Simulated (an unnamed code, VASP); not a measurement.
## H: VASP beside the unnamed code

Wanted: the spread between two codes on one cell, functional and k mesh. Of the first pair: The two relaxations start from unlike cells of this crystal (the structure described is the unnamed code's start), so only their ends are compared.

Program: the unnamed code. Level of theory: plane waves, with VASP 6.6.1 beside it; LDA. Results are calculated unless marked as measured.

**1. Starting point**

It takes space group Cmcm (No. 63, orthorhombic). The conventional cell has a = 2.854 Å, b = 4.680 Å, c = 5.584 Å, α = 90.00°, β = 90.00°, γ = 90.00°. H has 1 H at 0.77 Å nearest.

Structure file:

```xyz
4
Lattice="1.4272 -2.3402 0.0000 1.4272 2.3402 0.0000 0.0000 0.0000 5.5842" Properties=species:S:1:pos:R:3 pbc="T T T"
H     1.4272   -0.3431    5.4099
H     1.4272    0.3431    0.1743
H     1.4272    0.3431    2.6178
H     1.4272   -0.3431    2.9665
```

**2. VASP: relaxation of cell and atoms, LDA, pair 1**

The relaxed volume is the usual yardstick between codes: in a stiff, nearly cubic crystal its relative difference is about their pressure difference at one cell divided by the bulk modulus.

Lines of VASP's logs that name or quote its potential files are left out.

The input, INCAR:

```
SYSTEM = H
PREC = Accurate
ENCUT = 500
EDIFF = 1E-07
NELM = 120
ISMEAR = 0
SIGMA = 0.01
LREAL = .FALSE.
ALGO = Normal
GGA = CA
NBANDS = 8
LORBIT = 11
LWAVE = .FALSE.
LCHARG = .FALSE.
ISIF = 3
IBRION = 2
NSW = 80
EDIFFG = -0.005
LASPH = .TRUE.
GGA_COMPAT = .FALSE.
NELMIN = 4
EFERMI = MIDGAP
KPAR = 2
```

The input, POSCAR:

```
H
1.0
    1.3981095488     -2.2929460215      0.0000000000
    1.3981095488      2.2929460215      0.0000000000
    0.0000000000      0.0000000000      5.4745873126
H
4
Direct
    0.5748854753      0.4251145247      0.9681918325
    0.4251145247      0.5748854753      0.0318081675
    0.4251145247      0.5748854753      0.4681917430
    0.5748854753      0.4251145247      0.5318080780
```

The input, KPOINTS:

```
Automatic mesh
0
Gamma
8 8 4
0 0 0
```

PAW data sets: H (LDA family, release 64).

On the command line:

```console
$ mpirun -np 2 vasp_std
```

Numbers of over 12 decimals in the logs are rounded to 6 here.

Log:

```text
[banner, memory and clock lines left out]
running    2 mpi-ranks, on    1 nodes
 distrk:  each k-point on    1 cores,    2 groups
 distr:  one band on    1 cores,    1 groups

 POSCAR found type information on POSCAR H
 POSCAR found :  1 types and       4 ions
 LDA part: xc-table for (Slater(with rela. corr.)+CA(PZ))
 , standard interpolation
 POSCAR, INCAR and KPOINTS ok, starting setup
 FFT: planning ... GRIDC
 FFT: planning ... GRID_SOFT
 FFT: planning ... GRID
 WAVECAR not read
 entering main loop
       N       E                     dE             d eps       ncg     rms          rms(c)
DAV:   1    -0.868402275065E+01   -0.86840E+01   -0.16394E+03  1008   0.358E+02
DAV:   2    -0.145416552324E+02   -0.58576E+01   -0.58576E+01  1456   0.425E+01
DAV:   3    -0.146213959841E+02   -0.79741E-01   -0.79741E-01  1112   0.582E+00
DAV:   4    -0.146215028581E+02   -0.10687E-03   -0.10687E-03  1480   0.237E-01
DAV:   5    -0.146215029482E+02   -0.90156E-07   -0.90156E-07  1120   0.483E-03    0.598E+00
DAV:   6    -0.138850786162E+02    0.73642E+00   -0.42913E-01  1080   0.284E+00    0.322E+00
DAV:   7    -0.135634548331E+02    0.32162E+00   -0.74230E-01  1088   0.393E+00    0.312E-01
DAV:   8    -0.135667678415E+02   -0.33130E-02   -0.56158E-03  1064   0.407E-01    0.140E-01
DAV:   9    -0.135661543155E+02    0.61353E-03   -0.10876E-03  1248   0.143E-01    0.131E-02
DAV:  10    -0.135661561403E+02   -0.18248E-05   -0.21869E-05  1184   0.311E-02    0.653E-03
DAV:  11    -0.135661572241E+02   -0.10838E-05   -0.89455E-07  1112   0.407E-03    0.395E-04
DAV:  12    -0.135661572248E+02   -0.73658E-09   -0.28488E-08   944   0.977E-04
   1 F= -.13566157E+02 E0= -.13566157E+02  d E =-.135662E+02
[... from here on, the cycles between the ionic steps are left out ...]
   2 F= -.13566172E+02 E0= -.13566172E+02  d E =-.152488E-04
   3 F= -.13566185E+02 E0= -.13566185E+02  d E =-.275635E-04
   4 F= -.13566188E+02 E0= -.13566188E+02  d E =-.290053E-05
   5 F= -.13566196E+02 E0= -.13566196E+02  d E =-.114364E-04
   6 F= -.13566213E+02 E0= -.13566213E+02  d E =-.278371E-04
   7 F= -.13566243E+02 E0= -.13566243E+02  d E =-.579458E-04
   8 F= -.13566292E+02 E0= -.13566292E+02  d E =-.107324E-03
   9 F= -.13566347E+02 E0= -.13566347E+02  d E =-.162178E-03
 curvature:  -9.30 expect dE=-0.755E-04 dE for cont linesearch -0.258E-05
 ZBRENT: extrapolating
 opt :   2.2229  next Energy=   -13.566350 (dE=-0.165E-03)
 bond charge predicted
       N       E                     dE             d eps       ncg     rms          rms(c)
DAV:   1    -0.135663567446E+02   -0.97694E-05   -0.46905E-04  1152   0.134E-01    0.151E-02
DAV:   2    -0.135663533798E+02    0.33648E-05   -0.42621E-06  1072   0.122E-02    0.858E-03
DAV:   3    -0.135663518464E+02    0.15334E-05   -0.42814E-06  1072   0.935E-03    0.101E-03
DAV:   4    -0.135663518454E+02    0.99430E-09   -0.20371E-08   616   0.113E-03
  10 F= -.13566352E+02 E0= -.13566352E+02  d E =-.167057E-03
 curvature:  -9.73 expect dE=-0.190E-04 dE for cont linesearch -0.261E-06
 trial: gam=-0.09673 g(F)=  0.187E-05 g(S)=  0.842E-07 ort = 0.578E-05 (trialstep = 0.461E+00)
 search vector abs. value=  0.125E-04
 reached required accuracy - stopping structural energy minimisation
```

OUTCAR, selected parts (step 2):

```text
ion  position               nearest neighbor table
   1  0.575  0.425  0.968-   2 0.77
   2  0.425  0.575  0.032-   1 0.77
   3  0.425  0.575  0.468-   4 0.77
   4  0.575  0.425  0.532-   3 0.77

  LATTYP: Found a base centered orthorhombic cell.
 ALAT       =     2.7962190976
 B/A-ratio  =     1.6400331601
 C/A-ratio  =     1.9578534877

 Subroutine GETGRP returns: Found  8 space group operations
 (whereof  4 operations were pure point group operations)

The static configuration has the point symmetry C_2h.
 The point group associated with its full space group is D_2h.

 Found     63 irreducible k-points:

   k-points           NKPTS =     63   k-points in BZ     NKDIM =     63   number of bands    NBANDS=      8

   dimension x,y,z NGX =    20 NGY =   20 NGZ =   40
   dimension x,y,z NGXF=    40 NGYF=   40 NGZF=   80

   ENCUT  =  500.0 eV  36.75 Ry    6.06 a.u.   4.90  4.90  9.98*2*pi/ulx,y,z

   NELECT =       4.0000    total number of electrons

 k-points in reciprocal lattice and weights: Automatic mesh
   0.00000000  0.00000000  0.00000000       0.004
   0.12500000  0.00000000  0.00000000       0.016
   0.25000000  0.00000000  0.00000000       0.016
   0.37500000 -0.00000000  0.00000000       0.016
   0.50000000  0.00000000  0.00000000       0.008
   0.12500000  0.12500000  0.00000000       0.008
   0.25000000  0.12500000  0.00000000       0.016
   0.37500000  0.12500000  0.00000000       0.016
   0.50000000  0.12500000  0.00000000       0.016
[...]
-0.37500000  0.37500000  0.50000000       0.008
   0.50000000  0.50000000  0.50000000       0.004

 average (electrostatic) potential at core
       1 -39.2283       2 -39.2283       3 -39.2283       4 -39.2283

 E-fermi :  -3.3776

 k-point     1 :       0.0000    0.0000    0.0000
  band No.  band energies     occupation
      1     -11.1520      2.00000
      2      -9.4131      2.00000
      3       0.0038      0.00000
      4       7.7535      0.00000
      5      11.1506      0.00000
      6      13.5055      0.00000
      7      14.3322      0.00000
    ...

 k-point     2 :       0.1250    0.0000    0.0000
  band No.  band energies     occupation
      1     -10.8554      2.00000
      2      -9.1527      2.00000
      3       0.3923      0.00000
      4       7.0603      0.00000
      5      10.5366      0.00000
      6      12.3074      0.00000
      7      13.0547      0.00000
    ...

 k-point     3 :       0.2500    0.0000    0.0000
  band No.  band energies     occupation
      1     -10.0315      2.00000
      2      -8.4452      2.00000
      3       1.5037      0.00000
      4       4.8046      0.00000
      5       7.8468      0.00000
      6      11.2317      0.00000
      7      12.8565      0.00000
    ...

  Total       -0.0014419     -0.0010630     -0.0019416      0.0000000      0.0000000      0.0000000
  in kB       -0.0668020     -0.0492496     -0.0899545      0.0000000      0.0000000      0.0000000
  external PRESSURE =      -0.0686687 kB  Pullay stress =       0.0000000 kB

  energy-cutoff  :      500.00
  volume of cell :       34.58
      direct lattice vectors                 reciprocal lattice vectors
     1.391747290 -2.288989346 -0.000000000     0.359260624 -0.218437015  0.000000000
     1.391747290  2.288989346  0.000000000     0.359260624  0.218437015 -0.000000000
     0.000000000  0.000000000  5.427623425     0.000000000 -0.000000000  0.184242701

 POSITION                                       TOTAL-FORCE (eV/Angst)
 -----------------------------------------------------------------------------------
      1.39175     -0.34405      5.25459         0.000000      0.002917      0.001078
      1.39175      0.34405      0.17303         0.000000     -0.002917     -0.001078
      1.39175      0.34405      2.54078         0.000000     -0.002917      0.001078
      1.39175     -0.34405      2.88684         0.000000      0.002917     -0.001078
 -----------------------------------------------------------------------------------
    total drift:                                0.000000      0.000015      0.000061

  FREE ENERGIE OF THE ION-ELECTRON SYSTEM (eV)
  ---------------------------------------------------
  free  energy   TOTEN  =       -13.5663518454 eV

  energy  without entropy=      -13.5663518454  energy(sigma->0) =      -13.56635185

 reached required accuracy - stopping structural energy minimisation

 total charge
# of ion       s       p       d       tot
------------------------------------------
    1        0.581   0.026   0.000   0.607
    2        0.581   0.026   0.000   0.607
    3        0.581   0.026   0.000   0.607
    4        0.581   0.026   0.000   0.607
--------------------------------------------------
tot          2.323   0.105   0.000   2.428

[... 3 further parts left out ...]
```

CONTCAR:

```
H
   1.00000000000000
     1.3917472902538850   -2.2889893463088438   -0.0000000000000000
     1.3917472902538850    2.2889893463088438    0.0000000000000000
     0.0000000000000000    0.0000000000000000    5.4276234251770825
  H
     4
Direct
     0.5751542677916780    0.4248457322083222    0.9681203935337226
     0.4248457322083222    0.5751542677916780    0.0318796064662773
     0.4248457322083222    0.5751542677916780    0.4681203040337243
     0.5751542677916780    0.4248457322083222    0.5318795169662718
```

**3. The unnamed code: relaxation of cell and atoms, LDA, pair 1**

The unnamed code runs on its default PAW (the set named soft_2) files.

Its own start cell and the same functional (in two slightly different forms) and mesh now go to the unnamed code, which takes its cutoff from its data sets.

The input, input.yaml:

```yaml
crystal:
  lattice:
    - [1.4272339214, -2.340167039, 0.0]
    - [1.4272339214, 2.340167039, 0.0]
    - [0.0, 0.0, 5.5842346177]
  atoms:
    - { symbol: H, position: [0.5733100652, 0.4266899348, 0.9687812352] }
    - { symbol: H, position: [0.4266899348, 0.5733100652, 0.0312187648] }
    - { symbol: H, position: [0.4266899348, 0.5733100652, 0.4687812352] }
    - { symbol: H, position: [0.5733100652, 0.4266899348, 0.5312187648] }
kpoints:
  mp_grid: { grid: [8, 8, 4] }
hamiltonian:
  xc: lda
scf:
  occupations: { method: fixed }
output:
  forces: true
  stress: true
  eigenvalues: true
relax:
  adjacent_minimum: "off"
  f_tol: 0.001
  max_steps: 60
  cell: { stress_tol: 0.01 }
```

On the command line:

```console
$ dft run input.yaml --threads 2 --pin off --max-ram 5120MiB --backend cpu --events-out ev --progress --plain --runs-dir out
```

Log:

```text
Engine: dft, x86_64-unknown-linux-gnu
Pseudopotentials: kind: paw
Pseudopotential: H, paw, valence charge 1, recommended cutoff 420 eV (normal), H.paw
Functional definition: SPW92
  exchange = slater_x
  correlation = pw_c
Crystal: 4 atoms, lattice volume = 37.302 Å³
Basis set: ecut = 420 eV, 745 PW (Γ)
Bands: 6, of which v1, the nominal top of the filled ones, is band 2 counted from 1 (1 counted from 0)
Symmetry: 8 space group operations
Space group: Cmcm (ITA 63), of the structure as read, at distance tolerance 3.3e-5 Å
k-points: 63 of 256
Non-local potential: H, projectors of the file, l = 0: 2, l = 1: 1
PAW form: soft (Blöchl's): semilocal exchange-correlation on the pseudo side does not see the compensation charge
PAW one-centre angular grid: H, 110 points (default); XC on 64 Gauss nodes
Initial density: superposition of atomic densities (neutral atoms: chi_scale 0, normalization atom), corrected by the library's trained network
Initial wavefunctions: pseudopotential atomic-orbital guess
Functional: x = slater, c = lda
SCF iter   1: F=—  HF=-62.091426 eV  |F-HF|=—  |Δ(HF+E_count)|=         —  Δρ=8.56e-3  dr2=1.90e-2  ethr=1.77e-3  ⟨swp⟩=3.1  Hψ=2436  notcnv=0  defer=122
preconditioner: auto → none  [insulator: Δε(μ)=6.405 eV  Ē_g=13.415 eV  n_scr=2 (ndim 8)  ℏωp=12.2 eV  f_vac=0.006  ε∞_Penn≈1.8]
SCF iter   2: F=—  HF=-62.084867 eV  |F-HF|=—  |Δ(HF+E_count)|=   6.56e-3  Δρ=3.06e-3  dr2=2.38e-3  ethr=4.76e-4  ⟨swp⟩=1.0  Hψ=882  notcnv=0  defer=18
SCF iter   3: F=—  HF=-62.084002 eV  |F-HF|=—  |Δ(HF+E_count)|=   8.65e-4  Δρ=1.66e-4  dr2=3.25e-6  ethr=5.96e-5  ⟨swp⟩=2.6  Hψ=554  notcnv=0  defer=108
SCF iter   4: F=—  HF=-62.084003 eV  |F-HF|=—  |Δ(HF+E_count)|=   1.16e-6  Δρ=1.21e-5  dr2=2.35e-8  ethr=8.12e-8  ⟨swp⟩=1.6  Hψ=430  notcnv=0
iter 5 did not close the SCF: its close was put off for the readings that it lacked (scf_convergence_deferred on its scf_iter line)
SCF iter   5: F=-62.084003 eV  HF=-62.084003 eV  |F-HF|=1.99e-10  |Δ(HF+E_count)|=   2.08e-9  Δρ=1.15e-6  dr2=1.83e-10  ethr=5.87e-10  ⟨swp⟩=2.0  Hψ=495  notcnv=0
SCF iter   6: F=-62.084003 eV  HF=-62.084003 eV  |F-HF|=5.47e-13  |Δ(HF+E_count)|=  2.10e-10  Δρ=7.74e-8  dr2=1.44e-12  ethr=4.57e-12  ⟨swp⟩=2.4  Hψ=1839  notcnv=0
SCF 1 converged in 6 iterations: F = -62.084003 eV  dr2 = 1.44e-12
  greatest PAW one-centre occupation: 0.356 electrons in one spin orbital (limit 2), on the H atom at site 3 (counted from 0), in its partial waves of l = 0
relax step   1: F+E_penalty+E_count = -62.08400270 eV  Δ(F+E_penalty+E_count) = +0.000e0 eV  max|allowed force component| = 3.736e-4 eV/Å  Δτ_max = 0.0000 Å  P = -0.010 GPa  Ω = 37.302 Å³  (6 SCF iters, dr2 threshold 1.00e-7 eV, accepted)
[...]
relax step   2: F+E_penalty+E_count = -62.08403409 eV  Δ(F+E_penalty+E_count) = -3.138e-5 eV  max|allowed force component| = 9.456e-5 eV/Å  Δτ_max = 0.0001 Å  P = -0.007 GPa  Ω = 37.281 Å³  energy of the carried Pulay correction = +2.983e-5 eV  (3 SCF iters, dr2 threshold 5.81e-10 eV, accepted)
[...]
relax step   3: F+E_penalty+E_count = -62.08412764 eV  Δ(F+E_penalty+E_count) = -9.355e-5 eV  max|allowed force component| = 7.104e-5 eV/Å  Δτ_max = 0.0003 Å  P = +0.001 GPa  Ω = 37.214 Å³  energy of the carried Pulay correction = +1.211e-4 eV  (4 SCF iters, dr2 threshold 3.44e-10 eV, accepted)
[...]
relax step   4: F+E_penalty+E_count = -62.08412805 eV  Δ(F+E_penalty+E_count) = -4.127e-7 eV  max|allowed force component| = 7.760e-5 eV/Å  Δτ_max = 0.0001 Å  P = +0.001 GPa  Ω = 37.214 Å³  energy of the carried Pulay correction = +1.215e-4 eV  (3 SCF iters, accepted)
[...]
relax step   5: F+E_penalty+E_count = -62.08412159 eV  Δ(F+E_penalty+E_count) = +6.463e-6 eV  max|allowed force component| = 6.264e-5 eV/Å  Δτ_max = 0.0004 Å  P = -0.000 GPa  Ω = 37.219 Å³  energy of the carried Pulay correction = +1.149e-4 eV  (4 SCF iters, accepted)
[...]
relax step   6: F+E_penalty+E_count = -62.08397916 eV  Δ(F+E_penalty+E_count) = +1.424e-4 eV  max|allowed force component| = 3.555e-5 eV/Å  Δτ_max = 0.0000 Å  P = -0.002 GPa  Ω = 37.219 Å³  stress off target by 4.26e-3 GPa  SCF on the basis re-selected at this cell (its energy is not comparable with the rows above)  (4 SCF iters)
basis re-selected at this cell: Δ(F+E_penalty+E_count) = +1.424e-4 eV, ΔP = -0.002 GPa vs the last step (what re-selecting the basis moved, of the pressure what is left beyond the Pulay correction that the steps carried, after the strain that the cell walked since its last selection, with what the two solves' SCF thresholds leave and, on support functions, any second-order correction that the steps lacked; it is no m [...]
SCF converged after 4 iterations
Free energy (F): -62.083979 eV
Harris-Foulkes:  -62.083979 eV  (|F-HF|=1.42e-14)
Internal energy: -62.083979 eV  (E = F + TS)
E sigma→0 (E₀):  -62.083979 eV
Fermi energy:    -6.556797 eV
--- Per-component energies (eV) ---
  E_band       = -33.069710
  E_kinetic    = 51.707162
  E_local      = -79.184726  (includes V_loc(G=0)·N_el)
  E_nonlocal   = 6.311158
  E_hartree    = 17.220561
  E_xc         = -33.553006
  E_vxc        = -43.808324  (∫ρ·V_xc dr)
  E_paw        = -1.978978  (= ΣΔE_a)
  E_vpaw       = -2.531339  (= ΣTr[D̂ρ^β])
  E_aug_tail   = -0.004762  (compensation charges beyond the density's cutoff)
  E_ewald      = -22.601388
  E_smearing   = -0.000000  (= −TS)
  E_closure    = 0.000000  (closes the sum)
  Σ components = -62.083979   (vs F -62.083979, Δ=0.00e0)
--- Forces (eV/Å), atoms counted from 1 ---
  atom   1  H     -0.00000000    -0.00002836    -0.00003555
  atom   2  H      0.00000000     0.00002836     0.00003555
  atom   3  H      0.00000000     0.00002836    -0.00003555
  atom   4  H     -0.00000000    -0.00002836     0.00003555
  max |Σ_I F_I| component: 1.02e-20 eV/Å
--- Stress (GPa, compression-positive) ---
       -0.004260      -0.000000       0.000000
       -0.000000      -0.000760      -0.000000
        0.000000      -0.000000      -0.002099
  P = ⅓ Tr σ = -0.0024 GPa (-0.024 kbar)
--- Band table (eV; the first three rows and the last of 63) ---
  k-point 0: bands = ["-10.7554", "-9.2123", "0.1818", "7.2159", "10.6583", "13.0101"]
  k-point 1: bands = ["-10.5744", "-9.4992", "0.9721", "5.6030", "11.2659", "12.6746"]
  k-point 2: bands = ["-10.0867", "-10.0867", "3.0100", "3.0100", "12.0234", "12.0234"]
  k-point 62: bands = ["-7.1642", "-7.1642", "0.9999", "0.9999", "8.4741", "8.4741"]
--- Relaxed structure (5 steps of the walk, 5 accepted, 1 SCFs on fresh bases) ---
  F+E_penalty+E_count = -62.08397916 eV   max|allowed force component| = 3.555e-5 eV/Å   (the final SCF, on the basis selected at the relaxed cell)
  cell:  # Å, volume = 37.2190 Å³
    - [1.425069, -2.340839, 0.0]
    - [1.425069, 2.340839, 0.0]
    - [0.0, 0.0, 5.578625]
  atoms:
    - { symbol: H, position: [0.573227, 0.426773, 0.968652] }
    - { symbol: H, position: [0.426773, 0.573227, 0.031348] }
    - { symbol: H, position: [0.426773, 0.573227, 0.468652] }
    - { symbol: H, position: [0.573227, 0.426773, 0.531348] }
```

It took 0.92 s on 2 threads of AMD EPYC 9R45 (Zen 5), shared host; peak memory 0.35 GiB.

**4. Side by side**

Known differences besides the potentials themselves: the two LDA forms differ slightly; fixed occupations in the unnamed code, narrow Gaussian smearing in VASP; the cutoff is 420 eV in the unnamed code and 500 eV in VASP; VASP's log shows a relativistic correction to its local exchange, the unnamed code's none; the unnamed code adds a Pulay correction to the stress that steers its cell, VASP none. Total energies have different zeros and are not compared.

Compared:

```tsv
quantity	unnamed code	VASP	difference
volume (Å³)	37.22	34.58	+7.63 %
edge a after relaxation, in the typed setting (Å)	2.740	2.679	+2.30 %
edge c after relaxation, in the typed setting (Å)	5.579	5.428	+2.78 %
```

**5. The unnamed code: relaxation of cell and atoms, LDA, pair 2**

The relaxed volume is the usual yardstick between codes: in a stiff, nearly cubic crystal its relative difference is about their pressure difference at one cell divided by the bulk modulus. Its start cell is another than that of the pair before, and may be another structure of the material.

The two relaxations start from unlike cells of this crystal, so only their ends are compared.

The input, input.yaml:

```yaml
crystal:
  lattice:
    - [1.4708586806, -2.3482255117, 0.0]
    - [1.4708586806, 2.3482255117, 0.0]
    - [0.0, 0.0, 5.8058411242]
  atoms:
    - { symbol: H, position: [0.5805703091, 0.4194296909, 0.9871128178] }
    - { symbol: H, position: [0.4194296909, 0.5805703091, 0.0128871822] }
    - { symbol: H, position: [0.4194296909, 0.5805703091, 0.4871128178] }
    - { symbol: H, position: [0.5805703091, 0.4194296909, 0.5128871822] }
kpoints:
  mp_grid: { grid: [8, 8, 4] }
hamiltonian:
  xc: lda
scf:
  occupations: { method: gaussian, width: 0.02 }
output:
  forces: true
  stress: true
  eigenvalues: true
relax:
  adjacent_minimum: "off"
  f_tol: 0.005
  max_steps: 80
  cell: { stress_tol: 0.05 }
```

Log:

```text
[...]
Crystal: 4 atoms, lattice volume = 40.106 Å³
Basis set: ecut = 420 eV, 781 PW (Γ)
Bands: 6, of which v1, the nominal top of the filled ones, is band 2 counted from 1 (1 counted from 0)
Symmetry: 8 space group operations
[...]
k-points: 63 of 256
[...]
--- Relaxed structure (13 steps of the walk, 13 accepted, 2 SCFs on fresh bases) ---
[...]
cell:  # Å, volume = 37.3023 Å³
    - [1.427234, -2.340167, 0]
    - [1.427234, 2.340167, 0]
    - [0, 0, 5.584235]
  atoms:
    - { symbol: H, position: [0.573310, 0.426690, 0.968781] }
    - { symbol: H, position: [0.426690, 0.573310, 0.031219] }
    - { symbol: H, position: [0.426690, 0.573310, 0.468781] }
    - { symbol: H, position: [0.573310, 0.426690, 0.531219] }
[key lines of the parts left out:]
SCF converged after 3 iterations
Free energy (F): -62.084003 eV
Fermi energy:    -3.304204 eV
P = ⅓ Tr σ = -0.0102 GPa (-0.102 kbar)
```

The job ended after 2.5 s (2 threads of AMD EPYC 9R45 (Zen 5), shared host; peak memory 0.36 GiB).

[end of part 1 of 2]

[Lines on the potential files, build, host, timing and source positions are cut from VASP's logs without a mark.]

[Logs are printed without paths, hosts, clocks, repeated set-up lines and the standing remarks that a program may print on its own settings, such as how far it seeks lower states.]

[Hosts, paths, dates, database ids (printed as entryN), source tags and the programs' standing remarks are cut or masked in the printed files.]

[VASP runs that did not converge can be left out without a line of their own.]
